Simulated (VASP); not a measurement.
# CaMg: single point with PBE

The system is CaMg.

```xyz
4
Lattice="0.0000 -3.9133 3.9133 -3.9133 0.0000 3.9133 -3.9133 -3.9133 0.0000" Properties=species:S:1:pos:R:3 pbc="T T T"
Ca   -5.8700   -5.8700    5.8700
Ca    0.0000    0.0000    0.0000
Mg   -3.9133   -3.9133    3.9133
Mg   -1.9567   -1.9567    1.9567
```

The cell comes from a database or a generator and needn't be the stable form of this composition.

The cell isn't the ideal one: 2 of 4 Mg sites taken by Ca, cell and atoms relaxed.

- Program: VASP 6.6.1
- Task: single point
- Functional: PBE
- Potentials or basis: VASP PAW PBE potentials, release 64 (Ca_sv, Mg)
- Cutoff: 520 eV
- k mesh: 10 × 10 × 10
- Occupations: gaussian, width 0.1 eV
- Spin: no spin polarisation

```
Pressure               : 0.0 GPa
Band gap on the k mesh : none (metal or under the smearing width)
```

Levels at points of the mesh, in eV from the Fermi level:
```tsv
k point	band 10	band 11	band 12	band 13	band 14	band 15
(0.00, 0.00, 0.00)	0.50	0.50	0.50	0.81	0.81	0.81
(0.50, 0.00, 0.00)	-3.08	-0.29	-0.29	1.29	1.39	1.50
(0.50, 0.50, 0.00)	-2.90	-0.51	-0.51	-0.33	-0.33	1.90
```

It took 5 min on 1 thread of AMD EPYC 7R43 64-Core Processor (Zen 3), with other jobs on the host, peak memory 0.28 GiB.
